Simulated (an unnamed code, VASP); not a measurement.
# Cross-check of SnGeP2 between VASP and the unnamed code

Wanted: the spread between two codes on one cell, functional and k mesh. The cell is invented: As first built, before any earlier steps moved the atoms: it takes the GeP structure with some of its atoms replaced by other elements, volume scaled by an estimate. It may not be a known or stable phase. The cell is a member of a volume series, scaled by 0.94 from a relaxed one, so a pressure remains.

Program: the unnamed code. Level of theory: plane waves, with VASP 6.6.1 beside it; single point at PBE with D3(BJ). Results are calculated unless marked as measured.

## Step 1: Starting point

Symmetry: P4mm, No. 99, tetragonal system. The conventional cell has a = 3.608 Å, b = 3.608 Å, c = 5.668 Å, α = 90.00°, β = 90.00°, γ = 90.00°. Sn has 5 P at 2.51 to 2.61 Å nearest. Nearest to Ge lie 5 P at 2.36 to 2.56 Å. Nearest to P lie 1 Ge at 2.36 Å and 4 Sn at 2.61 Å. Nearest to P lie 1 Sn at 2.51 Å and 4 Ge at 2.56 Å. As first built, before any earlier steps moved the atoms: sites of the GeP structure (space group 107) filled with other elements, volume scaled by an estimate. Farther neighbours are not listed.

## Step 2: unnamed code: single point, PBE with D3(BJ)

The unnamed code runs on its default PAW (the set named soft_2) files.

With cell and atoms fixed, the geometry can't cause a difference; cores, projectors, grids and the points listed under the comparison can.

File input.yaml:

```yaml
crystal:
  lattice:
    - [3.6079223425, 0.0, 0.0]
    - [0.0, 3.6079223425, 0.0]
    - [0.0, 0.0, 5.6683539067]
  atoms:
    - { symbol: Sn, position: [0.0, 0.0, 0.0069463039] }
    - { symbol: Ge, position: [0.5, 0.5, 0.4907288576] }
    - { symbol: P, position: [0.5, 0.5, 0.9069870136] }
    - { symbol: P, position: [0.0, 0.0, 0.4493398248] }
hamiltonian:
  xc: pbe
  pseudopotentials: { kind: paw }
  dispersion: d3bj
kpoints:
  mp_grid: { grid: [7, 7, 5] }
scf:
  occupations: { method: fermi_dirac, width: 0.05 }
  n_extra_bands: 5
output:
  forces: true
  stress: true
  eigenvalues: true
```

Started as:

```sh
$ dft run input.yaml --threads 2 --pin off --max-ram 4608MiB --backend cpu --events-out ev --progress --plain --runs-dir out
```

Numbers of over 12 decimals in the logs are rounded to 6 here.

What it wrote:

```text
scf.n_extra_bands = 5 over 19 filled bands (N_el = 38.0): the run solves 24 bands
Engine: dft, aarch64-unknown-linux-gnu
Pseudopotentials: kind: paw
Pseudopotential: Sn, paw, valence charge 14, recommended cutoff 420 eV (normal), Sn.paw
Pseudopotential: Ge, paw, valence charge 14, recommended cutoff 420 eV (normal), Ge.paw
Pseudopotential: P, paw, valence charge 5, recommended cutoff 420 eV (normal), P.paw
Functional definition: PBE
  parameter kappa = 0.804
  parameter beta = 0.066725
  exchange = pbe_x(kappa = kappa, mu = beta*pi^2/3)
  correlation = pbe_c(beta = beta)
Crystal: 4 atoms, lattice volume = 73.786 Å³
Basis set: ecut = 420 eV, 1451 PW (Γ), exchange–correlation on 50×50×80 points (8 copies of the dense FFT grid, shifted against one another)
Bands: 24, of which v1, the nominal top of the filled ones, is band 19 counted from 1 (18 counted from 0)
Symmetry: 8 space group operations
Space group: P4mm (ITA 99), of the structure as read, at distance tolerance 4.2e-5 Å
k-points: 30 of 245 (time reversal used)
Non-local potential: Sn, projectors of the file, l = 0: 2, l = 1: 2, l = 2: 2, l = 3: 2
Non-local potential: Ge, projectors of the file, l = 0: 2, l = 1: 2, l = 2: 3, l = 3: 1
Non-local potential: P, projectors of the file, l = 0: 2, l = 1: 2, l = 2: 2
PAW form: soft (Blöchl's): semilocal exchange-correlation on the pseudo side does not see the compensation charge
PAW one-centre angular grid: Sn, 590 points (default); XC on 64 Gauss nodes
PAW one-centre angular grid: Ge, 590 points (default); XC on 64 Gauss nodes
PAW one-centre angular grid: P, 110 points (default); XC on 64 Gauss nodes
Initial density: superposition of atomic densities (neutral atoms: chi_scale 0, normalization atom), corrected by the library's trained network
Initial wavefunctions: pseudopotential atomic-orbital guess
Functional: x = pbe(κ = 0.804, μ = 0.219515), c = pbe(β = 0.066725)
SCF iter   1: F=—  HF=-11831.863006 eV  |F-HF|=—  |Δ(HF+E_count)|=         —  Δρ=1.55e-3  dr2=2.86e-3  ethr=1.77e-3  ⟨swp⟩=6.9  Hψ=3690  notcnv=0
preconditioner: auto → none  [insulator: Δε(μ)=0.181 eV  Ē_g=18.106 eV  σ=0.050 eV  W_gap=0.63  n_scr=16 (ndim 8)  ℏωp=26.6 eV  f_vac=0.000  D(μ)=0.62/eV (n_scr^D=2)  ε∞_Penn≈3.2]
SCF iter   2: F=—  HF=-11831.860740 eV  |F-HF|=—  |Δ(HF+E_count)|=   2.27e-3  Δρ=8.39e-4  dr2=3.39e-4  ethr=7.53e-6  ⟨swp⟩=2.5  Hψ=1449  notcnv=0  defer=1
SCF iter   3: F=—  HF=-11831.860777 eV  |F-HF|=—  |Δ(HF+E_count)|=   3.75e-5  Δρ=3.65e-4  dr2=9.11e-5  ethr=8.93e-7  ⟨swp⟩=2.1  Hψ=1284  notcnv=0  defer=1
SCF iter   4: F=—  HF=-11831.860769 eV  |F-HF|=—  |Δ(HF+E_count)|=   8.10e-6  Δρ=1.48e-4  dr2=3.84e-5  ethr=2.40e-7  ⟨swp⟩=2.0  Hψ=1153  notcnv=0  defer=1
SCF iter   5: F=—  HF=-11831.860765 eV  |F-HF|=—  |Δ(HF+E_count)|=   4.15e-6  Δρ=5.65e-5  dr2=1.31e-6  ethr=1.01e-7  ⟨swp⟩=2.4  Hψ=1063  notcnv=0  defer=1
SCF iter   6: F=-11831.860766 eV  HF=-11831.860766 eV  |F-HF|=6.72e-8  |Δ(HF+E_count)|=   1.17e-6  Δρ=1.22e-5  dr2=4.23e-8  ethr=2.63e-10  ⟨swp⟩=6.3  Hψ=3746  notcnv=0
SCF 1 converged in 6 iterations: F = -11831.860766 eV  dr2 = 4.23e-8
  greatest PAW one-centre occupation: 0.998 electrons in one spin orbital (limit 2), on the Ge atom at site 1 (counted from 0), in its partial waves of l = 2
SCF converged after 6 iterations
Free energy (F): -11831.860766 eV
Harris-Foulkes:  -11831.860766 eV  (|F-HF|=6.72e-8)
Internal energy: -11831.855444 eV  (E = F + TS)
E sigma→0 (E₀):  -11831.858105 eV
Entropy (-TS):   -0.005322 eV (-1.331 meV/atom)
Fermi energy:    11.183863 eV
--- Per-component energies (eV) ---
  E_band       = -148.021512
  E_kinetic    = 443.592920
  E_local      = -3302.088081  (includes V_loc(G=0)·N_el)
  E_nonlocal   = 453.791273
  E_hartree    = 1612.676613
  E_xc         = -583.215534
  E_vxc        = -285.263383  (∫ρ·V_xc dr)
  E_paw        = -7295.482606  (= ΣΔE_a)
  E_vpaw       = -683.404035  (= ΣTr[D̂ρ^β])
  E_aug_tail   = 0.000321  (compensation charges beyond the density's cutoff)
  E_ewald      = -3159.439591
  E_disp       = -1.690760  (pairwise vdW)
  E_smearing   = -0.005322  (= −TS)
  E_closure    = 0.000000  (closes the sum)
  Σ components = -11831.860766   (vs F -11831.860766, Δ=0.00e0)
--- Forces (eV/Å), atoms counted from 1 ---
  atom   1  Sn    -0.00000000    -0.00000000    -0.12380788
  atom   2  Ge    -0.00000000     0.00000000    -0.21465945
  atom   3  P      0.00000000     0.00000000     0.13781390
  atom   4  P      0.00000000     0.00000000     0.20071058
  max |Σ_I F_I| component: 5.72e-5 eV/Å
--- Stress (GPa, compression-positive) ---
        6.449988       0.000000       0.000000
        0.000000       6.449988       0.000000
        0.000000       0.000000       5.952625
  P = ⅓ Tr σ = 6.2842 GPa (62.842 kbar)
--- Band table (eV; the first three rows and the last of 30) ---
  k-point 0: bands = [... 15 lower, 7.5851, 9.6825, 9.6825, 10.1777, 10.3585, 13.6639, 15.2530, 15.9621, ... 1 higher]
  k-point 1: bands = [... 15 lower, 7.7286, 8.8282, 9.4035, 9.4035, 11.5989, 13.8149, 14.0260, 15.9023, ... 1 higher]
  k-point 2: bands = [... 15 lower, 8.1220, 8.6594, 8.8134, 8.8134, 10.6469, 14.2439, 14.7703, 15.0615, ... 1 higher]
  k-point 29: bands = [... 15 lower, 5.7145, 5.8543, 6.5533, 9.8317, 10.6308, 13.8978, 14.3680, 14.9994, ... 1 higher]
```

It took 2.4 s on 2 threads of Arm Neoverse V2, shared host; peak memory 0.32 GiB; 4.7 s of CPU time.

In the SCF lines HF is the Harris–Foulkes energy and dr2 the Hartree energy of the density residual, in eV; the loop may stop once dr2 is under the threshold and the program's other checks hold. Hψ counts applications of the Hamiltonian.

The run ends at a pressure of 6.28 GPa, with forces up to 0.21 eV/Å.

## Step 3: VASP: single point, PBE with D3(BJ)

The same cell, functional, mesh and smearing now go to VASP, with its own data sets and cutoff.

Lines of VASP's logs that name or quote its potential files are left out.

File INCAR:

```
SYSTEM = SnGeP2
PREC = Accurate
ENCUT = 410
EDIFF = 1E-06
NELM = 100
ISMEAR = -1
SIGMA = 0.05
LREAL = .FALSE.
ALGO = Normal
GGA = PE
IVDW = 12
NBANDS = 25
LORBIT = 11
LWAVE = .FALSE.
LCHARG = .FALSE.
KPAR = 2
ISIF = 2
```

File POSCAR:

```
SnGeP2
1.0
    3.6079223425      0.0000000000      0.0000000000
    0.0000000000      3.6079223425      0.0000000000
    0.0000000000      0.0000000000      5.6683539067
Sn Ge P
1 1 2
Direct
    0.0000000000      0.0000000000      0.0069463039
    0.5000000000      0.5000000000      0.4907288576
    0.5000000000      0.5000000000      0.9069870136
    0.0000000000      0.0000000000      0.4493398248
```

File KPOINTS:

```
Automatic mesh
0
Gamma
7 7 5
0 0 0
```

Potentials, in the order of the species: Sn_d, Ge_d and P (PBE family, release 64).

Started as:

```sh
$ mpirun -np 2 vasp_std
```

What it wrote:

```text
[banner, memory and clock lines left out]
running    2 mpi-ranks, on    1 nodes
 distrk:  each k-point on    1 cores,    2 groups
 distr:  one band on    1 cores,    1 groups

 POSCAR found type information on POSCAR SnGeP
 POSCAR found :  3 types and       4 ions
 LDA part: xc-table for (Slater+PW92), standard interpolation
 POSCAR, INCAR and KPOINTS ok, starting setup
 FFT: planning ... GRIDC
 FFT: planning ... GRID_SOFT
 FFT: planning ... GRID
 WAVECAR not read
 entering main loop
       N       E                     dE             d eps       ncg     rms          rms(c)
DAV:   1     0.277437552566E+03    0.27744E+03   -0.16365E+04  1673   0.254E+03
DAV:   2     0.213033496245E+02   -0.25613E+03   -0.24942E+03  1548   0.560E+02
DAV:   3    -0.174845314656E+02   -0.38788E+02   -0.38203E+02  1832   0.157E+02
DAV:   4    -0.190048716578E+02   -0.15203E+01   -0.15028E+01  1855   0.343E+01
DAV:   5    -0.190458872459E+02   -0.41016E-01   -0.41006E-01  2174   0.565E+00    0.656E+00
DAV:   6    -0.187372772993E+02    0.30861E+00   -0.67906E-01  2008   0.659E+00    0.401E+00
DAV:   7    -0.187119311927E+02    0.25346E-01   -0.23630E-01  2136   0.253E+00    0.130E+00
DAV:   8    -0.187089219882E+02    0.30092E-02   -0.25852E-02  1851   0.142E+00    0.278E-01
DAV:   9    -0.187091317909E+02   -0.20980E-03   -0.16871E-03  2093   0.309E-01    0.101E-01
DAV:  10    -0.187091464656E+02   -0.14675E-04   -0.20174E-04  2053   0.134E-01    0.437E-02
DAV:  11    -0.187091698567E+02   -0.23391E-04   -0.40784E-05  1644   0.445E-02    0.750E-03
DAV:  12    -0.187091704371E+02   -0.58031E-06   -0.29993E-06  1706   0.165E-02
   1 F= -.20399519E+02 E0= -.20396857E+02  d E =-.532353E-02
```

Parts of OUTCAR (step 3):

```text
ion  position               nearest neighbor table
   1  0.000  0.000  0.007-   4 2.51   3 2.61   3 2.61   3 2.61   3 2.61   4 3.16
   2  0.500  0.500  0.491-   3 2.36   4 2.56   4 2.56   4 2.56   4 2.56
   3  0.500  0.500  0.907-   2 2.36   1 2.61   1 2.61   1 2.61   1 2.61
   4  0.000  0.000  0.449-   1 2.51   2 2.56   2 2.56   2 2.56   2 2.56   1 3.16

  LATTYP: Found a simple tetragonal cell.
 ALAT       =     3.6079223425
 C/A-ratio  =     1.5710853418

 Subroutine GETGRP returns: Found  8 space group operations
 (whereof  8 operations were pure point group operations)

The static configuration has the point symmetry C_4v.

 Found     30 irreducible k-points:

   k-points           NKPTS =     30   k-points in BZ     NKDIM =     30   number of bands    NBANDS=     25

   dimension x,y,z NGX =    24 NGY =   24 NGZ =   40
   dimension x,y,z NGXF=    48 NGYF=   48 NGZF=   80

   ENCUT  =  410.0 eV  30.13 Ry    5.49 a.u.   5.96  5.96  9.36*2*pi/ulx,y,z

   NELECT =      38.0000    total number of electrons

 k-points in reciprocal lattice and weights: Automatic mesh
   0.00000000  0.00000000  0.00000000       0.004
   0.14285714  0.00000000  0.00000000       0.016
   0.28571429  0.00000000  0.00000000       0.016
   0.42857143  0.00000000  0.00000000       0.016
   0.14285714  0.14285714  0.00000000       0.016
   0.28571429  0.14285714  0.00000000       0.033
   0.42857143  0.14285714  0.00000000       0.033
   0.28571429  0.28571429  0.00000000       0.016
   0.42857143  0.28571429  0.00000000       0.033
[...]
0.42857143  0.28571429  0.40000000       0.065
   0.42857143  0.42857143  0.40000000       0.033

 average (electrostatic) potential at core
       1 -98.8805       2 -70.8497       3 -80.4404       4 -80.3832

 E-fermi :   8.5267

 k-point     1 :       0.0000    0.0000    0.0000
  band No.  band energies     occupation
    ...
     16       4.9282      2.00000
     17       7.0252      2.00000
     18       7.0252      2.00000
     19       7.5247      2.00000
     20       7.6979      2.00000
     21      11.0142      0.00000
     22      12.5982      0.00000
     23      13.3168      0.00000
     24      13.3168      0.00000
     25      13.7678      0.00000

 k-point     2 :       0.1429    0.0000    0.0000
  band No.  band energies     occupation
    ...
     15       4.9572      2.00000
     16       5.1667      2.00000
     17       6.5304      2.00000
     18       7.1555      2.00000
     19       7.2380      2.00000
     20       9.2777      0.00000
     21      11.9196      0.00000
     22      12.3663      0.00000
     23      12.8481      0.00000
     24      13.4578      0.00000
    ...

 k-point     3 :       0.2857    0.0000    0.0000
  band No.  band energies     occupation
    ...
     15       2.8326      2.00000
     16       5.8156      2.00000
     17       5.8613      2.00000
     18       7.7841      2.00000
     19       7.9075      1.99999
     20      10.6077      0.00000
     21      11.2815      0.00000
     22      11.9201      0.00000
     23      13.0376      0.00000
     24      13.4588      0.00000
    ...

 Edisp (eV)   -1.69035

  Total       2.89363     2.89363     2.63142     0.00000     0.00000     0.00000
  in kB      62.83210    62.83210    57.13866     0.00000     0.00000     0.00000
  external pressure =       60.93 kB  Pullay stress =        0.00 kB

  energy-cutoff  :      410.00
  volume of cell :       73.79
      direct lattice vectors                 reciprocal lattice vectors
     3.607922343  0.000000000  0.000000000     0.277167828  0.000000000  0.000000000
     0.000000000  3.607922343  0.000000000     0.000000000  0.277167828  0.000000000
     0.000000000  0.000000000  5.668353907     0.000000000  0.000000000  0.176418060

 POSITION                                       TOTAL-FORCE (eV/Angst)
 -----------------------------------------------------------------------------------
      0.00000      0.00000      0.03937         0.000000     -0.000000     -0.115585
      1.80396      1.80396      2.78162         0.000000     -0.000000     -0.209073
      1.80396      1.80396      5.14112         0.000000      0.000000      0.131820
      0.00000      0.00000      2.54702         0.000000     -0.000000      0.192838
 -----------------------------------------------------------------------------------
    total drift:                                0.000000     -0.000000     -0.000308

  FREE ENERGIE OF THE ION-ELECTRON SYSTEM (eV)
  ---------------------------------------------------
  free  energy   TOTEN  =       -20.3995190065 eV

  energy  without entropy=      -20.3941954786  energy(sigma->0) =      -20.39685724

 total charge
# of ion       s       p       d       tot
------------------------------------------
    1        1.171   1.134  10.078  12.383
    2        1.199   1.048  10.065  12.313
    3        1.058   1.472   0.000   2.530
    4        1.072   1.398   0.000   2.471
--------------------------------------------------
tot          4.501   5.052  20.144  29.697

[... 3 further parts left out ...]
```

The scan keeps the cell's shape and the fractional positions fixed.

## Step 4: Differences

Known differences besides the PAW data sets themselves: the cutoff is 420 eV in the unnamed code and 410 eV in VASP; VASP leaves aspherical gradient terms in its spheres out (LASPH is not set), the unnamed code keeps them. Total energies have different zeros and are not compared.

Compared:

```
      quantity  unnamed  VASP  difference
pressure (GPa)    6.28  6.09       +0.19
```

Forces (eV/Å; atoms numbered as in POSCAR):

```csv
atom,"unnamed code x, y, z","VASP x, y, z"
Sn1,"0.000, 0.000, -0.124","0.000, 0.000, -0.116"
Ge2,"0.000, 0.000, -0.215","0.000, 0.000, -0.209"
P3,"0.000, 0.000, 0.138","0.000, 0.000, 0.132"
P4,"0.000, 0.000, 0.201","0.000, 0.000, 0.193"
```

The forces differ by 4.0 meV/Å r.m.s., which is 4.2 % of the r.m.s. force of 0.10 eV/Å (both taken over all components). The unnamed code's pressure holds a Pulay correction of 0.05 GPa; VASP's holds none.

## Step 5: VASP: single point, PBE with D3(BJ)

With cell and atoms fixed, the geometry can't cause a difference; cores, projectors, grids and the points listed under the comparison can. The cell compared in this pair holds 75.36 Å³, against 73.79 Å³ for the pair before.

INCAR is that of step 3.

File POSCAR:

```
SnGeP2
1.0
    3.6333310834      0.0000000000      0.0000000000
    0.0000000000      3.6333310834      0.0000000000
    0.0000000000      0.0000000000      5.7082732072
Sn Ge P
1 1 2
Direct
    0.0000000000      0.0000000000      0.0069463039
    0.5000000000      0.5000000000      0.4907288576
    0.5000000000      0.5000000000      0.9069870136
    0.0000000000      0.0000000000      0.4493398248
```

KPOINTS is that of step 3.

Started as:

```sh
$ mpirun -np 2 vasp_std
```

What it wrote:

```text
[... set-up lines as in an earlier step ...]
 entering main loop
       N       E                     dE             d eps       ncg     rms          rms(c)
DAV:   1     0.279065161592E+03    0.27907E+03   -0.16365E+04  1734   0.254E+03
DAV:   2     0.224781784813E+02   -0.25659E+03   -0.24995E+03  1540   0.560E+02
DAV:   3    -0.175055474210E+02   -0.39984E+02   -0.39554E+02  1859   0.159E+02
DAV:   4    -0.190804729320E+02   -0.15749E+01   -0.15724E+01  1796   0.347E+01
[...]
DAV:  10    -0.187948175859E+02   -0.17118E-04   -0.19882E-04  2003   0.134E-01    0.431E-02
DAV:  11    -0.187948431171E+02   -0.25531E-04   -0.44581E-05  1642   0.459E-02    0.802E-03
DAV:  12    -0.187948435856E+02   -0.46845E-06   -0.30199E-06  1710   0.162E-02
   1 F= -.20449279E+02 E0= -.20446500E+02  d E =-.555685E-02
```

OUTCAR, selected parts (step 5):

```text
 Edisp (eV)   -1.65444

  Total       1.85311     1.85311     1.68897     0.00000     0.00000     0.00000
  in kB      39.40018    39.40018    35.91020     0.00000     0.00000     0.00000
  external pressure =       38.24 kB  Pullay stress =        0.00 kB

 POSITION                                       TOTAL-FORCE (eV/Angst)
 -----------------------------------------------------------------------------------
      0.00000      0.00000      0.03965         0.000000      0.000000     -0.074546
      1.81667      1.81667      2.80121        -0.000000     -0.000000     -0.132431
      1.81667      1.81667      5.17733         0.000000      0.000000      0.085882
      0.00000      0.00000      2.56495         0.000000      0.000000      0.121095
 -----------------------------------------------------------------------------------
    total drift:                                0.000000     -0.000000     -0.000027

  FREE ENERGIE OF THE ION-ELECTRON SYSTEM (eV)
  ---------------------------------------------------
  free  energy   TOTEN  =       -20.4492787126 eV

  energy  without entropy=      -20.4437218580  energy(sigma->0) =      -20.44650029

[... 1 part as in an earlier step ...]

[... 2 further parts left out ...]
[key lines of the parts left out:]
E-fermi :   8.2319
```

The run ends at a pressure of 3.82 GPa, with forces up to 0.13 eV/Å.

## Step 6: unnamed code: single point, PBE with D3(BJ)

The same cell, functional, mesh and smearing now go to the unnamed code, which takes its cutoff from its data sets.

The cell is a member of a volume series, scaled by 0.96 from a relaxed one, so a pressure remains.

input.yaml, as its differences from that of step 2:

```diff
@@ -2,5 +2,5 @@
   lattice:
-    - [3.6079223425, 0.0, 0.0]
-    - [0.0, 3.6079223425, 0.0]
-    - [0.0, 0.0, 5.6683539067]
+    - [3.6333310834, 0.0, 0.0]
+    - [0.0, 3.6333310834, 0.0]
+    - [0.0, 0.0, 5.7082732072]
   atoms:
```

Started as:

```sh
$ dft run input.yaml --threads 2 --pin off --max-ram 4608MiB --backend cpu --events-out ev --progress --plain --runs-dir out
```

What it wrote:

```text
[...]
Crystal: 4 atoms, lattice volume = 75.355 Å³
Basis set: ecut = 420 eV, 1483 PW (Γ), exchange–correlation on 50×50×80 points (8 copies of the dense FFT grid, shifted against one another)
Bands: 24, of which v1, the nominal top of the filled ones, is band 19 counted from 1 (18 counted from 0)
Symmetry: 8 space group operations
[...]
k-points: 30 of 245 (time reversal used)
[...]
k-point 0: bands = [... 15 lower, 7.3349, 9.3793, 9.3793, 9.7941, 9.9141, 13.4090, 14.8748, 15.6132, ... 1 higher]
  k-point 1: bands = [... 15 lower, 7.4752, 8.4501, 9.1086, 9.1086, 11.1745, 13.5584, 13.6629, 15.6164, ... 1 higher]
  k-point 2: bands = [... 15 lower, 7.8592, 8.3312, 8.5346, 8.5346, 10.3044, 13.9836, 14.3242, 14.7862, ... 1 higher]
  k-point 29: bands = [... 15 lower, 5.5098, 5.6244, 6.3106, 9.5163, 10.2923, 13.5416, 13.9974, 14.6940, ... 1 higher]
[key lines of the parts left out:]
SCF converged after 6 iterations
Free energy (F): -11831.910985 eV
Fermi energy:    10.834834 eV
P = ⅓ Tr σ = 4.0100 GPa (40.100 kbar)
```

It took 2.4 s on 2 threads; peak memory 0.32 GiB; 4.5 s of CPU time.

Between step 4 and this run (cell volume +2.1 %) the value for the pressure moves from 6.28 GPa to 4.01 GPa (-36 %).

[end of part 1 of 2]

[Lines on the potential files, build, host, timing and source positions are cut from VASP's logs without a mark.]

[Logs are printed without paths, hosts, clocks, repeated set-up lines and the standing remarks that a program may print on its own settings, such as how far it seeks lower states.]

[Hosts, paths, dates, database ids (printed as entryN), source tags and the programs' standing remarks are cut or masked in the printed files.]
